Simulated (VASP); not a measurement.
**Lattice of SnS, functional by functional**

Aim: relax SnS at several levels of theory and compare the cells. The starting structure is a computed structure from the Materials Project. The first relaxation on each setting starts from this cell expanded by 3 % in volume.

Method: Kohn-Sham DFT with plane waves and PAW; PBEsol, LDA, PBE, PBEsol + D3(BJ), optB86b-vdW and PBEsol + D4, in VASP 6.6.1.

### Step 1. Set-up

The structure is orthorhombic, space group Cmcm (No. 63). Conventional cell: a = 4.090 Å, b = 11.796 Å, c = 4.090 Å, α = 90.00°, β = 90.00°, γ = 90.00°. Nearest to Sn lie 5 S at 2.57 to 2.91 Å. Nearest to S lie 5 Sn at 2.57 to 2.91 Å. Farther neighbours and most contacts between anions are not listed.

As a file:

```xyz
4
Lattice="2.0452 -5.8981 0.0000 2.0452 5.8981 0.0000 0.0000 0.0000 4.0903" Properties=species:S:1:pos:R:3 pbc="T T T"
Sn    2.0452    4.3856    3.0677
Sn    2.0452   -4.3856    1.0226
S     2.0452    1.8151    3.0677
S     2.0452   -1.8151    1.0226
```

### Step 2. Relaxation with PBEsol

PBEsol restores the gradient expansion of exchange and is tuned for the cells of solids. This run starts from the cell of an earlier relaxation, which isn't shown; the restart sets up the plane waves anew.

The input, INCAR:

```
SYSTEM = SnS
PREC = Accurate
ENCUT = 450
EDIFF = 1E-06
NELM = 100
ISMEAR = 0
SIGMA = 0.03
LREAL = .FALSE.
ALGO = Normal
GGA = PS
NBANDS = 26
LORBIT = 11
LWAVE = .FALSE.
LCHARG = .FALSE.
KPAR = 4
IBRION = 2
NSW = 50
ISIF = 3
EDIFFG = -0.004
```

The input, POSCAR:

```
SnS
1.0
    2.0199480084     -5.6516075401      0.0000000000
    2.0199480084      5.6516075401      0.0000000000
    0.0000000000      0.0000000000      4.0390351350
Sn S
2 2
Direct
    0.1233874682      0.8766125318      0.7500000000
    0.8766125318      0.1233874682      0.2500000000
    0.3523740525      0.6476259475      0.7500000000
    0.6476259475      0.3523740525      0.2500000000
```

The input, KPOINTS:

```
Automatic mesh
0
Gamma
6 6 6
0 0 0
```

The projector-augmented-wave data sets are Sn_d and S (PBE family, release 64).

Command:

```
$ mpirun -np 4 vasp_std
```

Output:

```text
[banner, memory and clock lines left out]
running    4 mpi-ranks, on    1 nodes
 distrk:  each k-point on    1 cores,    4 groups
 distr:  one band on    1 cores,    1 groups

 POSCAR found type information on POSCAR SnS
 POSCAR found :  2 types and       4 ions
|                                                                             |
|               ----> ADVICE to this user running VASP <----                  |
|                                                                             |
|     You enforced a specific xc type in the INCAR file but a different       |
|     [... a line on the potential file left out ...]
|     I HOPE YOU KNOW WHAT YOU ARE DOING!                                     |
|                                                                             |

 LDA part: xc-table for (Slater+PW92), standard interpolation
 POSCAR, INCAR and KPOINTS ok, starting setup
 FFT: planning ... GRIDC
 FFT: planning ... GRID_SOFT
 FFT: planning ... GRID
 WAVECAR not read
 entering main loop
       N       E                     dE             d eps       ncg     rms          rms(c)
DAV:   1     0.345222224194E+03    0.34522E+03   -0.18352E+04  2744   0.190E+03
DAV:   2     0.271567906684E+02   -0.31807E+03   -0.31206E+03  2770   0.461E+02
DAV:   3    -0.176893126044E+02   -0.44846E+02   -0.43952E+02  3364   0.157E+02
DAV:   4    -0.196489998028E+02   -0.19597E+01   -0.19513E+01  3200   0.347E+01
DAV:   5    -0.197045217904E+02   -0.55522E-01   -0.55480E-01  3598   0.614E+00    0.806E+00
DAV:   6    -0.191665953059E+02    0.53793E+00   -0.13854E+00  3628   0.769E+00    0.532E+00
DAV:   7    -0.191571773276E+02    0.94180E-02   -0.31564E-01  3536   0.282E+00    0.217E+00
DAV:   8    -0.191534947322E+02    0.36826E-02   -0.37765E-02  3568   0.141E+00    0.263E-01
DAV:   9    -0.191530359768E+02    0.45876E-03   -0.52113E-03  3460   0.499E-01    0.888E-02
DAV:  10    -0.191530689467E+02   -0.32970E-04   -0.44747E-04  2962   0.136E-01    0.523E-02
DAV:  11    -0.191530809551E+02   -0.12008E-04   -0.78982E-05  4142   0.641E-02    0.146E-02
DAV:  12    -0.191530798363E+02    0.11188E-05   -0.92788E-06  2732   0.194E-02    0.414E-03
DAV:  13    -0.191530799054E+02   -0.69053E-07   -0.14924E-06  1706   0.105E-02
   1 F= -.19153080E+02 E0= -.19153080E+02  d E =-.191531E+02
 curvature:   0.00 expect dE= 0.000E+00 dE for cont linesearch  0.000E+00
 trial: gam= 0.00000 g(F)=  0.575E-06 g(S)=  0.382E-05 ort = 0.000E+00 (trialstep = 0.100E+01)
 search vector abs. value=  0.440E-05
 reached required accuracy - stopping structural energy minimisation
```

Elapsed: 32 s, on 4 MPI ranks of AMD EPYC 7R43, shared host; peak memory 0.88 GiB; 2.1 min of CPU time.

The logs omit lines about the potential files and the build; timing stands in the text.

OUTCAR, selected parts (step 2):

```text
ion  position               nearest neighbor table
   1  0.123  0.877  0.750-   3 2.59   4 2.87   4 2.87   4 2.87   4 2.87   2 3.44   2 3.44
   2  0.877  0.123  0.250-   4 2.59   3 2.87   3 2.87   3 2.87   3 2.87   1 3.44   1 3.44
   3  0.352  0.648  0.750-   1 2.59   2 2.87   2 2.87   2 2.87   2 2.87
   4  0.648  0.352  0.250-   2 2.59   1 2.87   1 2.87   1 2.87   1 2.87

  LATTYP: Found a base centered orthorhombic cell.
 ALAT       =     4.0398960168
 B/A-ratio  =     2.7978975284
 C/A-ratio  =     0.9997869050

 Subroutine GETGRP returns: Found  8 space group operations
 (whereof  4 operations were pure point group operations)

The static configuration has the point symmetry C_2h.
 The point group associated with its full space group is D_2h.

 Found     52 irreducible k-points:

   k-points           NKPTS =     52   k-points in BZ     NKDIM =     52   number of bands    NBANDS=     26

   dimension x,y,z NGX =    42 NGY =   42 NGZ =   28
   dimension x,y,z NGXF=    84 NGYF=   84 NGZF=   56

   ENCUT  =  450.0 eV  33.07 Ry    5.75 a.u.  10.38 10.38  6.99*2*pi/ulx,y,z

   NELECT =      40.0000    total number of electrons

 k-points in reciprocal lattice and weights: Automatic mesh
   0.00000000  0.00000000  0.00000000       0.005
   0.16666667  0.00000000  0.00000000       0.019
   0.33333333  0.00000000  0.00000000       0.019
   0.50000000  0.00000000  0.00000000       0.009
   0.16666667  0.16666667  0.00000000       0.009
   0.33333333  0.16666667  0.00000000       0.019
   0.50000000  0.16666667  0.00000000       0.019
  -0.33333333  0.16666667  0.00000000       0.019
  -0.16666667  0.16666667  0.00000000       0.009
[...]
-0.33333333  0.33333333  0.50000000       0.009
   0.50000000  0.50000000  0.50000000       0.005

 average (electrostatic) potential at core
       1 -99.9503       2 -99.9503       3 -84.7483       4 -84.7483

 E-fermi :   6.8987

 k-point     1 :       0.0000    0.0000    0.0000
  band No.  band energies     occupation
    ...
     16       2.7974      2.00000
     17       3.1804      2.00000
     18       4.0419      2.00000
     19       4.6075      2.00000
     20       6.0260      2.00000
     21      10.1189      0.00000
     22      10.7987      0.00000
     23      10.9308      0.00000
     24      11.5814      0.00000
     25      12.1697      0.00000
    ...

 k-point     2 :       0.1667    0.0000    0.0000
  band No.  band energies     occupation
    ...
     16       3.0451      2.00000
     17       3.6596      2.00000
     18       4.7100      2.00000
     19       5.0691      2.00000
     20       5.9863      2.00000
     21       9.1310      0.00000
     22      10.5068      0.00000
     23      10.5951      0.00000
     24      11.2573      0.00000
     25      11.4670      0.00000
    ...

 k-point     3 :       0.3333    0.0000    0.0000
  band No.  band energies     occupation
    ...
     16       3.7202      2.00000
     17       4.2856      2.00000
     18       4.8643      2.00000
     19       5.7691      2.00000
     20       6.2911      2.00000
     21       7.9996      0.00000
     22       8.8243      0.00000
     23       9.3895      0.00000
     24       9.9675      0.00000
     25      10.6078      0.00000
    ...

  Total       -0.0057952      0.0087605      0.0143730      0.0000000      0.0000000      0.0000000
  in kB       -0.1006833      0.1522016      0.2497112      0.0000000      0.0000000      0.0000000
  external PRESSURE =       0.1004098 kB  Pullay stress =       0.0000000 kB

  energy-cutoff  :      450.00
  volume of cell :       92.22
      direct lattice vectors                 reciprocal lattice vectors
     2.019948008 -5.651607540  0.000000000     0.247531124 -0.088470404  0.000000000
     2.019948008  5.651607540  0.000000000     0.247531124  0.088470404  0.000000000
     0.000000000  0.000000000  4.039035135     0.000000000  0.000000000  0.247583882

 POSITION                                       TOTAL-FORCE (eV/Angst)
 -----------------------------------------------------------------------------------
      2.01995      4.25693      3.02928         0.000000      0.000375      0.000000
      2.01995     -4.25693      1.00976         0.000000     -0.000375     -0.000000
      2.01995      1.66865      3.02928         0.000000     -0.002412      0.000000
      2.01995     -1.66865      1.00976         0.000000      0.002412      0.000000
 -----------------------------------------------------------------------------------
    total drift:                               -0.000000     -0.000000     -0.000000

  FREE ENERGIE OF THE ION-ELECTRON SYSTEM (eV)
  ---------------------------------------------------
  free  energy   TOTEN  =       -19.1530799054 eV

  energy  without entropy=      -19.1530798098  energy(sigma->0) =      -19.15307986

 reached required accuracy - stopping structural energy minimisation

 total charge
# of ion       s       p       d       tot
------------------------------------------
    1        1.348   0.725  10.015  12.087
    2        1.348   0.725  10.015  12.087
    3        1.350   2.315   0.000   3.665
    4        1.350   2.315   0.000   3.665
--------------------------------------------------
tot          5.396   6.080  20.030  31.505

[... 3 further parts left out ...]
```

CONTCAR:

```
SnS
   1.00000000000000
     2.0199480084000001   -5.6516075400999997    0.0000000000000000
     2.0199480084000001    5.6516075400999997    0.0000000000000000
     0.0000000000000000    0.0000000000000000    4.0390351349999998
  Sn              S
     2     2
Direct
     0.1233874682000007    0.8766125317999993    0.7500000000000000
     0.8766125317999993    0.1233874682000007    0.2500000000000000
     0.3523740524999965    0.6476259475000035    0.7500000000000000
     0.6476259475000035    0.3523740524999965    0.2500000000000000
```

The PAW data sets were made with PBE, which is usual practice but a small mismatch for other functionals. The run keeps the 8 symmetry operations of its start, so it cannot find a distortion of lower symmetry.

With PBEsol the relaxed cell holds 23.055 Å³ an atom, -6.55 % against the starting cell, with a = 4.040 Å, b = 11.303 Å and c = 4.039 Å.

### Step 3. Relaxation with LDA

LDA, the lowest rung, knows the local density alone. This run starts from the cell of an earlier relaxation, which isn't shown; the restart sets up the plane waves anew.

INCAR, as its differences from that of step 2:

```diff
@@ -9,3 +9,3 @@
 ALGO = Normal
-GGA = PS
+GGA = CA
 NBANDS = 26
```

The input, POSCAR:

```
SnS
1.0
    2.0019773875     -5.5806370651      0.0000000000
    2.0019773875      5.5806370651      0.0000000000
    0.0000000000      0.0000000000      4.0040399602
Sn S
2 2
Direct
    0.1223292961      0.8776707039      0.7500000000
    0.8776707039      0.1223292961      0.2500000000
    0.3530556725      0.6469443275      0.7500000000
    0.6469443275      0.3530556725      0.2500000000
```

KPOINTS is that of step 2.

Potentials, in the order of the species: Sn_d and S (LDA family, release 64).

Command:

```
$ mpirun -np 4 vasp_std
```

Output:

```text
[banner, memory and clock lines left out]
running    4 mpi-ranks, on    1 nodes
[...]
LDA part: xc-table for (Slater(with rela. corr.)+CA(PZ))
 , standard interpolation
 POSCAR, INCAR and KPOINTS ok, starting setup
[...]
entering main loop
       N       E                     dE             d eps       ncg     rms          rms(c)
DAV:   1     0.351116442743E+03    0.35112E+03   -0.18487E+04  2750   0.194E+03
DAV:   2     0.283714002053E+02   -0.32275E+03   -0.31612E+03  2760   0.473E+02
DAV:   3    -0.187251006102E+02   -0.47097E+02   -0.46278E+02  3406   0.162E+02
DAV:   4    -0.207663012090E+02   -0.20412E+01   -0.20338E+01  3146   0.356E+01
[...]
DAV:  10    -0.202107525421E+02   -0.35099E-05   -0.45014E-04  3036   0.129E-01    0.526E-02
DAV:  11    -0.202107535793E+02   -0.10373E-05   -0.71064E-05  4142   0.565E-02    0.188E-02
DAV:  12    -0.202107528601E+02    0.71921E-06   -0.69435E-06  2692   0.153E-02
   1 F= -.20210753E+02 E0= -.20210746E+02  d E =-.202108E+02
[... from here on, the cycles between the ionic steps are left out ...]
   2 F= -.20210753E+02 E0= -.20210747E+02  d E =-.525592E-06
   3 F= -.20210760E+02 E0= -.20210754E+02  d E =-.757043E-05
   4 F= -.20210760E+02 E0= -.20210754E+02  d E =-.744472E-05
   5 F= -.20210760E+02 E0= -.20210754E+02  d E =-.755531E-05
   6 F= -.20210760E+02 E0= -.20210754E+02  d E =-.754349E-05
   7 F= -.20210760E+02 E0= -.20210754E+02  d E =-.753458E-05
   8 F= -.20210764E+02 E0= -.20210757E+02  d E =-.385748E-05
   9 F= -.20210770E+02 E0= -.20210762E+02  d E =-.961690E-05
[...]
reached required accuracy - stopping structural energy minimisation
```

The job ended after 1.7 min (4 MPI ranks; peak memory 0.82 GiB; 6.6 min of CPU time).

Parts of OUTCAR (step 3):

```text
  Total       -0.0150931     -0.0019085     -0.0143437      0.0000000      0.0000000      0.0000000
  in kB       -0.2700236     -0.0341438     -0.2566167      0.0000000      0.0000000      0.0000000
  external PRESSURE =      -0.1869281 kB  Pullay stress =       0.0000000 kB

 POSITION                                       TOTAL-FORCE (eV/Angst)
 -----------------------------------------------------------------------------------
      2.00219      4.21696      3.00371         0.000000     -0.001116      0.000000
      2.00219     -4.21696      1.00124         0.000000      0.001116     -0.000000
      2.00219      1.64149      3.00371         0.000000      0.000481     -0.000000
      2.00219     -1.64149      1.00124         0.000000     -0.000481      0.000000
 -----------------------------------------------------------------------------------
    total drift:                                0.000000      0.000000     -0.000000

  FREE ENERGIE OF THE ION-ELECTRON SYSTEM (eV)
  ---------------------------------------------------
  free  energy   TOTEN  =       -20.2107700116 eV

  energy  without entropy=      -20.2107542678  energy(sigma->0) =      -20.21076214

[... 2 parts as in an earlier step ...]

[... 2 further parts left out ...]
[key lines of the parts left out:]
E-fermi :   7.1238
```

Logs of long relaxations may skip ionic steps without a mark.

With LDA the relaxed cell holds 22.389 Å³ an atom, -9.25 % against the starting cell, with a = 4.004 Å, b = 11.168 Å and c = 4.005 Å. That is -2.89 % from PBEsol.

### Step 4. Relaxation with PBE

PBE, the usual starting point, adds the gradient of the density.

INCAR, as its differences from that of step 3:

```diff
@@ -9,3 +9,3 @@
 ALGO = Normal
-GGA = CA
+GGA = PE
 NBANDS = 26
```

The input, POSCAR:

```
SnS
1.0
    2.0654708773     -5.9565214846      0.0000000000
    2.0654708773      5.9565214846      0.0000000000
    0.0000000000      0.0000000000      4.1308241441
Sn S
2 2
Direct
    0.1282178400      0.8717821600      0.7500000000
    0.8717821600      0.1282178400      0.2500000000
    0.3461255000      0.6538745000      0.7500000000
    0.6538745000      0.3461255000      0.2500000000
```

KPOINTS is that of step 3.

PAW data sets: Sn_d and S (PBE family, release 64).

Command:

```
$ mpirun -np 4 vasp_std
```

Output:

```text
[banner, memory and clock lines left out]
running    4 mpi-ranks, on    1 nodes
[...]
LDA part: xc-table for (Slater+PW92), standard interpolation
 POSCAR, INCAR and KPOINTS ok, starting setup
[...]
entering main loop
       N       E                     dE             d eps       ncg     rms          rms(c)
DAV:   1     0.346676545626E+03    0.34668E+03   -0.18438E+04  2736   0.185E+03
DAV:   2     0.293336402408E+02   -0.31734E+03   -0.31084E+03  2816   0.457E+02
DAV:   3    -0.163036761303E+02   -0.45637E+02   -0.45023E+02  3400   0.158E+02
DAV:   4    -0.183536353152E+02   -0.20500E+01   -0.20416E+01  3172   0.353E+01
[...]
DAV:  11    -0.176628093614E+02   -0.53844E-04   -0.13397E-04  3600   0.780E-02    0.211E-02
DAV:  12    -0.176628076849E+02    0.16765E-05   -0.19349E-05  3108   0.241E-02    0.697E-03
DAV:  13    -0.176628079397E+02   -0.25483E-06   -0.41979E-06  2580   0.149E-02
   1 F= -.17662808E+02 E0= -.17662808E+02  d E =-.176628E+02
[... from here on, the cycles between the ionic steps are left out ...]
   2 F= -.17664597E+02 E0= -.17664597E+02  d E =-.178934E-02
   3 F= -.17664601E+02 E0= -.17664601E+02  d E =-.179334E-02
   4 F= -.17664888E+02 E0= -.17664888E+02  d E =-.286720E-03
   5 F= -.17664890E+02 E0= -.17664890E+02  d E =-.288298E-03
   6 F= -.17665132E+02 E0= -.17665132E+02  d E =-.242448E-03
   7 F= -.17665616E+02 E0= -.17665616E+02  d E =-.726682E-03
   8 F= -.17665558E+02 E0= -.17665558E+02  d E =-.668311E-03
   9 F= -.17665742E+02 E0= -.17665742E+02  d E =-.852680E-03
  10 F= -.17665746E+02 E0= -.17665746E+02  d E =-.363666E-05
  11 F= -.17665805E+02 E0= -.17665805E+02  d E =-.622611E-04
  12 F= -.17665843E+02 E0= -.17665843E+02  d E =-.388585E-04
  13 F= -.17665847E+02 E0= -.17665847E+02  d E =-.424951E-04
  14 F= -.17665815E+02 E0= -.17665815E+02  d E =-.109092E-04
  15 F= -.17665816E+02 E0= -.17665816E+02  d E =-.110660E-04
[...]
reached required accuracy - stopping structural energy minimisation
```

Elapsed: 4.5 min, on 4 MPI ranks; peak memory 1.2 GiB.

Parts of OUTCAR (step 4):

```text
  Total        0.0072658     -0.0093294     -0.0113793      0.0000000     -0.0000000      0.0000000
  in kB        0.1158114     -0.1487029     -0.1813759      0.0000000     -0.0000000      0.0000000
  external PRESSURE =      -0.0714225 kB  Pullay stress =       0.0000000 kB

 POSITION                                       TOTAL-FORCE (eV/Angst)
 -----------------------------------------------------------------------------------
      2.05810      4.39778      3.09052         0.000000      0.001036     -0.000000
      2.05810     -4.39778      1.03017         0.000000     -0.001036      0.000000
      2.05810      1.79726      3.09052         0.000000      0.001017     -0.000000
      2.05810     -1.79726      1.03017         0.000000     -0.001017      0.000000
 -----------------------------------------------------------------------------------
    total drift:                                0.000000      0.000000      0.000000

  FREE ENERGIE OF THE ION-ELECTRON SYSTEM (eV)
  ---------------------------------------------------
  free  energy   TOTEN  =       -17.6658155856 eV

  energy  without entropy=      -17.6658155856  energy(sigma->0) =      -17.66581559

[... 2 parts as in an earlier step ...]

[... 2 further parts left out ...]
[key lines of the parts left out:]
E-fermi :   6.0362
```

With PBE the relaxed cell holds 25.130 Å³ an atom, +1.86 % against the starting cell, with a = 4.116 Å, b = 11.852 Å and c = 4.121 Å. That is +9.00 % from PBEsol.

(Part 1 of 2 ends here.)

[Lines on the potential files, build, host, timing and source positions are cut from VASP's logs without a mark.]

[Logs are printed without paths, hosts, clocks, repeated set-up lines and the standing remarks that a program may print on its own settings, such as how far it seeks lower states.]

[Hosts, paths, dates, database ids (printed as entryN), source tags and the programs' standing remarks are cut or masked in the printed files.]
